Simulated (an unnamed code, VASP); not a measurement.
**SnS2: VASP beside the unnamed code**

Wanted: the spread between two codes on one cell, functional and k mesh. The cell is taken from a series of runs on this material, whose earlier steps may have relaxed, scaled, displaced or heated it; both programs get it as it stands.

Main program and level: unnamed code; plane waves, with VASP 6.6.1 beside it; HSE06.

## (1) The starting structure

It takes space group P-3m1 (No. 164, trigonal). Conventional cell: a = 3.596 Å, b = 3.596 Å, c = 5.901 Å, α = 90.00°, β = 90.00°, γ = 120.00°. Nearest to Sn lie 6 S at 2.56 Å. Nearest to S lie 3 Sn at 2.56 Å. Farther neighbours and most contacts between anions are not listed.

As a file:

```cif
data_structure
_symmetry_space_group_name_H-M 'P 1'
_symmetry_Int_Tables_number 1
_cell_length_a 3.5962
_cell_length_b 3.5962
_cell_length_c 5.9009
_cell_angle_alpha 90.000
_cell_angle_beta 90.000
_cell_angle_gamma 120.000
_cell_volume 66.09
loop_
_atom_site_label
_atom_site_type_symbol
_atom_site_fract_x
_atom_site_fract_y
_atom_site_fract_z
_atom_site_occupancy
Sn1 Sn 0.00000 0.00000 0.00000 1
S2 S 0.66667 0.33333 0.74515 1
S3 S 0.33333 0.66667 0.25485 1
```

## (2) the unnamed code: single point, HSE06

The unnamed code runs on its PAW soft_1 files.

With cell and atoms fixed, the geometry can't cause a difference; cores, projectors, grids and the points listed under the comparison can.

input.yaml

```yaml
crystal:
  lattice:
    - [3.59619232, 0.0, 0.0]
    - [-1.79809616, 3.114393906, 0.0]
    - [0.0, 0.0, 5.9009370514]
  atoms:
    - { symbol: Sn, position: [0.0, 0.0, 0.0] }
    - { symbol: S, position: [0.6666666667, 0.3333333333, 0.7451454939] }
    - { symbol: S, position: [0.3333333333, 0.6666666667, 0.2548545061] }
kpoints:
  mp_grid: { grid: [6, 6, 3] }
scf:
  occupations: { method: fermi_dirac, width: 0.02 }
hamiltonian:
  xc: hse06
  pseudopotentials: { kind: paw, paw: { folder: soft_1 } }
basis:
  ecutwfc: 600
output:
  forces: true
  stress: true
```

Command:

```bash
$ dft run input.yaml --threads 4 --pin off --max-ram 18432MiB --backend cpu --events-out ev --progress --plain --runs-dir out
```

Numbers of over 12 decimals in the logs are rounded to 6 here.

The program printed:

```text
Warning: output.stress: scf.convergence.dr2_threshold = 1e-7 eV (the SCF's general default) is looser than the 3e-10 eV advised for a printed stress (1e-10 eV for each atom of the cell: 3). What an SCF threshold leaves in a stress goes as its square root, and in the free energy as the threshold itself, and one threshold admits the most on a small cell: [figures from the program's tests cut] Set scf.convergence.dr2_threshold to 3e-10 eV or tighter. The threshold is an SCF's pass mark: one that does not reach it within its budget of iterations ends unconverged, or closes short of it on a stop that the run arms, and scf.convergence.dr2_threshold's page says what that costs each kind of run
Warning: output.stress: scf.exx.energy_threshold = 1e-6 eV is looser than the 3e-8 eV advised for a stress under a hybrid functional (1e-8 eV for each atom of the cell: 3). Every SCF of the exchange loop can meet its threshold on dr2 while the loop round them stops early: no threshold on dr2 bounds what that leaves in the stress. Set scf.exx.energy_threshold to 3e-8 eV or tighter. The threshold is the loop's pass mark: a loop that does not reach it within its budget of cycles ends unconverged, and scf.exx.energy_threshold's page has the law
Engine: dft, aarch64-unknown-linux-gnu
Pseudopotentials: kind: paw
Pseudopotential: Sn, paw, valence charge 14, recommended cutoff 420 eV (normal), soft_1/Sn.paw
Pseudopotential: S, paw, valence charge 6, recommended cutoff 420 eV (normal), soft_1/S.paw
Functional definition: HSE06
  parameter a = 0.25
  parameter omega = 0.11/bohr
  exchange = pbe_x - a*pbe_x_sr(omega) + a*exact_x_sr(omega)
  correlation = pbe_c
Crystal: 3 atoms, lattice volume = 66.090 Å³
Basis set: ecut = 600 eV, 2213 PW (Γ), exchange–correlation on 60×60×96 points (8 copies of the dense FFT grid, shifted against one another)
Bands: 17, of which v1, the nominal top of the filled ones, is band 13 counted from 1 (12 counted from 0)
Symmetry: 12 space group operations
Space group: P-3m1 (ITA 164), of the structure as read, at distance tolerance 4.0e-5 Å
k-points: 17 of 108
Non-local potential: Sn, projectors of the file, l = 0: 2, l = 1: 2, l = 2: 2, l = 3: 1
Non-local potential: S, projectors of the file, l = 0: 2, l = 1: 2, l = 2: 1
PAW form: soft (Blöchl's): semilocal exchange-correlation on the pseudo side does not see the compensation charge
PAW frozen core: Sn, regenerated for the run's functional, and the local potential with it (the file was generated under x = pbe(κ = 0.804, μ = 0.219515), c = pbe(β = 0.066725))
PAW frozen core: S, regenerated for the run's functional, and the local potential with it (the file was generated under x = pbe(κ = 0.804, μ = 0.219515), c = pbe(β = 0.066725))
PAW one-centre angular grid: Sn, 590 points (default); XC on 64 Gauss nodes
PAW one-centre angular grid: S, 110 points (default); XC on 64 Gauss nodes
Initial density: superposition of atomic densities (chi_scale 0.1, normalization cell, long waves kept (reshape's long-wave potential 0.09 eV rms))
Initial wavefunctions: pseudopotential atomic-orbital guess
Functional: x = pbe(κ = 0.804, μ = 0.219515), c = pbe(β = 0.066725), warm-up for x = pbe(κ = 0.804, μ = 0.219515) + 0.25 (exact − pbe) at short range (hse, ω = 0.207870 Å⁻¹), c = pbe(β = 0.066725); HSE06 as pw.x's `hse` composes it (authors' and Libxc's form: `xc: wpbeh`)
SCF iter   1: F=—  HF=-7829.596009 eV  |F-HF|=—  |Δ(HF+E_count)|=         —  Δρ=3.29e-2  dr2=8.46e-1  ethr=1.00e-1  ⟨swp⟩=4.5  Hψ=836  notcnv=0
preconditioner: auto → none  [insulator: Δε(μ)=1.575 eV  Ē_g=16.316 eV  σ=0.020 eV  W_gap=1.00  n_scr=22 (ndim 8)  ℏωp=23.3 eV  f_vac=0.004  D(μ)=0.00/eV (n_scr^D=0)]
SCF iter   2: F=—  HF=-7829.453015 eV  |F-HF|=—  |Δ(HF+E_count)|=   1.43e-1  Δρ=1.45e-2  dr2=1.60e-1  ethr=3.25e-3  ⟨swp⟩=4.5  Hψ=816  notcnv=0  defer=4
SCF iter   3: F=—  HF=-7829.443305 eV  |F-HF|=—  |Δ(HF+E_count)|=   9.71e-3  Δρ=8.30e-3  dr2=6.87e-2  ethr=6.16e-4  ⟨swp⟩=4.5  Hψ=795  notcnv=0  defer=1
iter 4 solved again at ethr=1.15e-5 eV; its pass at ethr=2.64e-4 eV (dr2=2.99e-3 eV) is discarded
SCF iter   4: F=—  HF=-7829.431014 eV  |F-HF|=—  |Δ(HF+E_count)|=   1.23e-2  Δρ=2.57e-3  dr2=3.11e-3  ethr=1.15e-5  ⟨swp⟩=3.4  Hψ=1411  notcnv=0
SCF iter   5: F=-7829.431168 eV  HF=-7829.431156 eV  |F-HF|=1.28e-5  |Δ(HF+E_count)|=   1.42e-4  Δρ=2.55e-4  dr2=2.80e-5  ethr=1.15e-5  ⟨swp⟩=3.0  Hψ=617  notcnv=0  defer=1
SCF 1 stopped early in 5 iterations: F = -7829.431168 eV  dr2 = 2.80e-5
  greatest PAW one-centre occupation: 0.993 electrons in one spin orbital (limit 2), on the Sn atom at site 0 (counted from 0), in its partial waves of l = 2
Initial density: handed on by an earlier stage of this run
Initial wavefunctions: those handed on with the density
Functional: x = pbe(κ = 0.804, μ = 0.219515) + 0.25 (exact − pbe) at short range (hse, ω = 0.207870 Å⁻¹), c = pbe(β = 0.066725); HSE06 as pw.x's `hse` composes it (authors' and Libxc's form: `xc: wpbeh`)
Exchange kernel: α = 0.2500, screened, ω = 0.2079 Å⁻¹, Wigner–Seitz truncation, v(0) = 1044.5210 eV·Å³, q-mesh 6×6×3, nearest image of the exchange supercell L = 17.70 Å, pair-density grid 18×18×30, without the augmentation charges, whose exchange is taken in its separable form by FFT convolution over the k-point mesh (sized by the pseudopotential files, 25×25×48 at the most), smooth part of the exact exchange by density-matrix convolution
Frozen-core exchange: fock
SCF iter   1: F=—  HF=-7834.674477 eV  |F-HF|=—  |Δ(HF+E_count)|=         —  Δρ=5.20e-3  dr2=1.59e-2  ethr=1.08e-6  ⟨swp⟩=8.9  Hψ=1593  notcnv=0
preconditioner: auto → none  [insulator: Δε(μ)=2.223 eV  Ē_g=18.187 eV  σ=0.020 eV  W_gap=1.00  n_scr=22 (ndim 8)  ℏωp=23.3 eV  f_vac=0.019  D(μ)=0.00/eV (n_scr^D=0)]
SCF iter   2: F=—  HF=-7834.669681 eV  |F-HF|=—  |Δ(HF+E_count)|=   4.80e-3  Δρ=1.20e-3  dr2=2.07e-3  ethr=1.08e-6  ⟨swp⟩=4.4  Hψ=994  notcnv=0
SCF iter   3: F=—  HF=-7834.678641 eV  |F-HF|=—  |Δ(HF+E_count)|=   8.96e-3  Δρ=9.34e-4  dr2=3.89e-4  ethr=1.08e-6  ⟨swp⟩=4.4  Hψ=1097  notcnv=0
SCF iter   4: F=—  HF=-7834.678519 eV  |F-HF|=—  |Δ(HF+E_count)|=   1.21e-4  Δρ=7.70e-5  dr2=2.21e-5  ethr=1.08e-6  ⟨swp⟩=2.2  Hψ=514  notcnv=0
SCF iter   5: F=—  HF=-7834.678687 eV  |F-HF|=—  |Δ(HF+E_count)|=   1.68e-4  Δρ=1.11e-4  dr2=5.52e-6  ethr=1.07e-8  ⟨swp⟩=5.0  Hψ=1076  notcnv=0
SCF iter   6: F=-7834.678686 eV  HF=-7834.678686 eV  |F-HF|=1.59e-8  |Δ(HF+E_count)|=   1.88e-6  Δρ=8.55e-6  dr2=4.13e-7  ethr=1.07e-8  ⟨swp⟩=3.0  Hψ=697  notcnv=0
SCF 2 stopped early in 6 iterations: F = -7834.678686 eV  dr2 = 4.13e-7
  Residual-converged pass: ⟨swp⟩=4.2  Hψ=761  notcnv=0  max |occ|·‖R‖ = 6.6e-6 eV (tolerance 6.7e-6 eV)  dr2=4.11e-7  dr2_onsite=1.91e-9  max |Δocc| = 0.0e0
  greatest PAW one-centre occupation: 0.994 electrons in one spin orbital (limit 2), on the Sn atom at site 0 (counted from 0), in its partial waves of l = 2
hybrid outer 1: dexx = +1.025e-2 eV, tail = 2.25e-5 eV
Exchange kernel: α = 0.2500, screened, ω = 0.2079 Å⁻¹, Wigner–Seitz truncation, v(0) = 1044.5210 eV·Å³, q-mesh 6×6×3, nearest image of the exchange supercell L = 17.70 Å, pair-density grid 18×18×30, without the augmentation charges, whose exchange is taken in its separable form by FFT convolution over the k-point mesh (sized by the pseudopotential files, 25×25×48 at the most), smooth part of the exact exchange by density-matrix convolution
Frozen-core exchange: fock
SCF iter   1: F=—  HF=-7834.678358 eV  |F-HF|=—  |Δ(HF+E_count)|=         —  Δρ=4.64e-5  dr2=1.31e-6  ethr=4.33e-7  ⟨swp⟩=4.7  Hψ=700  notcnv=0
preconditioner: auto → none  [insulator: Δε(μ)=2.254 eV  Ē_g=18.231 eV  σ=0.020 eV  W_gap=1.00  n_scr=22 (ndim 8)  ℏωp=23.3 eV  f_vac=0.021  D(μ)=0.00/eV (n_scr^D=0)]
SCF iter   2: F=—  HF=-7834.678358 eV  |F-HF|=—  |Δ(HF+E_count)|=   1.08e-7  Δρ=1.72e-5  dr2=1.59e-7  ethr=4.22e-9  ⟨swp⟩=3.5  Hψ=710  notcnv=0
SCF iter   3: F=—  HF=-7834.678359 eV  |F-HF|=—  |Δ(HF+E_count)|=   5.98e-7  Δρ=8.68e-6  dr2=6.10e-8  ethr=3.30e-10  ⟨swp⟩=4.3  Hψ=921  notcnv=0  defer=1
SCF iter   4: F=—  HF=-7834.678359 eV  |F-HF|=—  |Δ(HF+E_count)|=   1.67e-8  Δρ=1.19e-6  dr2=1.98e-9  ethr=2.20e-10  ⟨swp⟩=2.7  Hψ=543  notcnv=0
SCF iter   5: F=-7834.678359 eV  HF=-7834.678359 eV  |F-HF|=4.05e-10  |Δ(HF+E_count)|=   1.20e-8  Δρ=1.06e-6  dr2=6.53e-10  ethr=3.02e-12  ⟨swp⟩=4.7  Hψ=1057  notcnv=0  defer=1
SCF 3 converged in 5 iterations: F = -7834.678359 eV  dr2 = 6.53e-10
  Residual-converged pass: ⟨swp⟩=3.0  Hψ=559  notcnv=0  max |occ|·‖R‖ = 5.4e-7 eV (tolerance 5.4e-7 eV)  dr2=6.53e-10  dr2_onsite=6.30e-11  max |Δocc| = 0.0e0
hybrid outer 2: dexx = +5.943e-7 eV, tail = 9.94e-9 eV, Δε = 2.91e-3 eV (about 7.28e-5 eV left of the loop's levels), ΔF = 3.51e-3 eV/Å (tail 4.64e-4)
hybrid SCF converged: 2 outer / 11 inner (+5 warm-up), last move |dexx| = 5.94e-7 eV, tail = 9.94e-9 eV
Stability not checked: this state was not tested for a lower state beside it, because the functional holds exact exchange (a hybrid, or Hartree-Fock), whose exchange loop this test does not read (fock_operator; see scf.lower_state_search)
Free energy (F): -7834.678359 eV
Frozen-core exchange: fock
Harris-Foulkes:  -7834.678359 eV  (|F-HF|=4.05e-10)
Internal energy: -7834.678359 eV  (E = F + TS)
E sigma→0 (E₀):  -7834.678359 eV
Fermi energy:    7.427545 eV
--- Per-component energies (eV) ---
  E_band       = -152.043781
  E_kinetic    = 379.122783
  E_local      = -1715.998611  (includes V_loc(G=0)·N_el)
  E_nonlocal   = 211.403499
  E_hartree    = 803.469992
  E_xc         = -243.503996
  E_vxc        = -197.184163  (∫ρ·V_xc dr)
  E_exx        = -59.205880  (= α·E_x^exact, valence–valence)
  E_paw        = -5594.884752  (= ΣΔE_a)
  E_vpaw       = -317.915009  (= ΣTr[D̂ρ^β])
  E_aug_tail   = 0.000041  (compensation charges beyond the density's cutoff)
  E_ewald      = -1615.153615
  E_core_change = 0.072179  (= ΣΔE_core)
  E_smearing   = -0.000000  (= −TS)
  E_closure    = -0.000000  (closes the sum)
  Σ components = -7834.678359   (vs F -7834.678359, Δ=1.82e-12)
--- Forces (eV/Å), atoms counted from 1 ---
  atom   1  Sn     0.00000000     0.00000000     0.00000000
  atom   2  S     -0.00000000    -0.00000000     0.53582144
  atom   3  S      0.00000000     0.00000000    -0.53582144
  max |Σ_I F_I| component: 0.00e0 eV/Å
--- Stress (GPa, compression-positive) ---
        2.623544       0.000000       0.000000
        0.000000       2.623544      -0.000000
        0.000000       0.000000      -0.970285
  P = ⅓ Tr σ = 1.4256 GPa (14.256 kbar)
--- Band table (eV; the first three rows and the last of 17) ---
  k-point 0: bands = [... 9 lower, 5.7695, 6.0747, 6.0747, 6.1668, 9.3777]
  k-point 1: bands = [... 9 lower, 5.6799, 5.6799, 6.2029, 6.2029, 10.4226]
  k-point 2: bands = [... 9 lower, 4.8779, 4.9331, 6.1725, 6.2996, 10.3318]
  k-point 16: bands = [... 9 lower, 1.9077, 2.4161, 5.5620, 5.5620, 9.9879]
  guard bands above this table: 3 of the run's 17 bands. The solve was not asked for them (output.publish_guard_bands: true or output.eigenvalues: true publishes all)
```

Together with a second run for the bands (not shown), it took 11 min on 4 threads of Arm Neoverse N1, shared host.

The run ends at a pressure of 1.43 GPa, with forces up to 0.54 eV/Å.

(Part 1 of 2 ends here.)

[Lines on the potential files, build, host, timing and source positions are cut from VASP's logs without a mark.]

[Logs are printed without paths, hosts, clocks, repeated set-up lines and the standing remarks that a program may print on its own settings, such as how far it seeks lower states.]

[Hosts, paths, dates, database ids (printed as entryN), source tags and the programs' standing remarks are cut or masked in the printed files.]

[VASP runs that did not converge can be left out without a line of their own.]
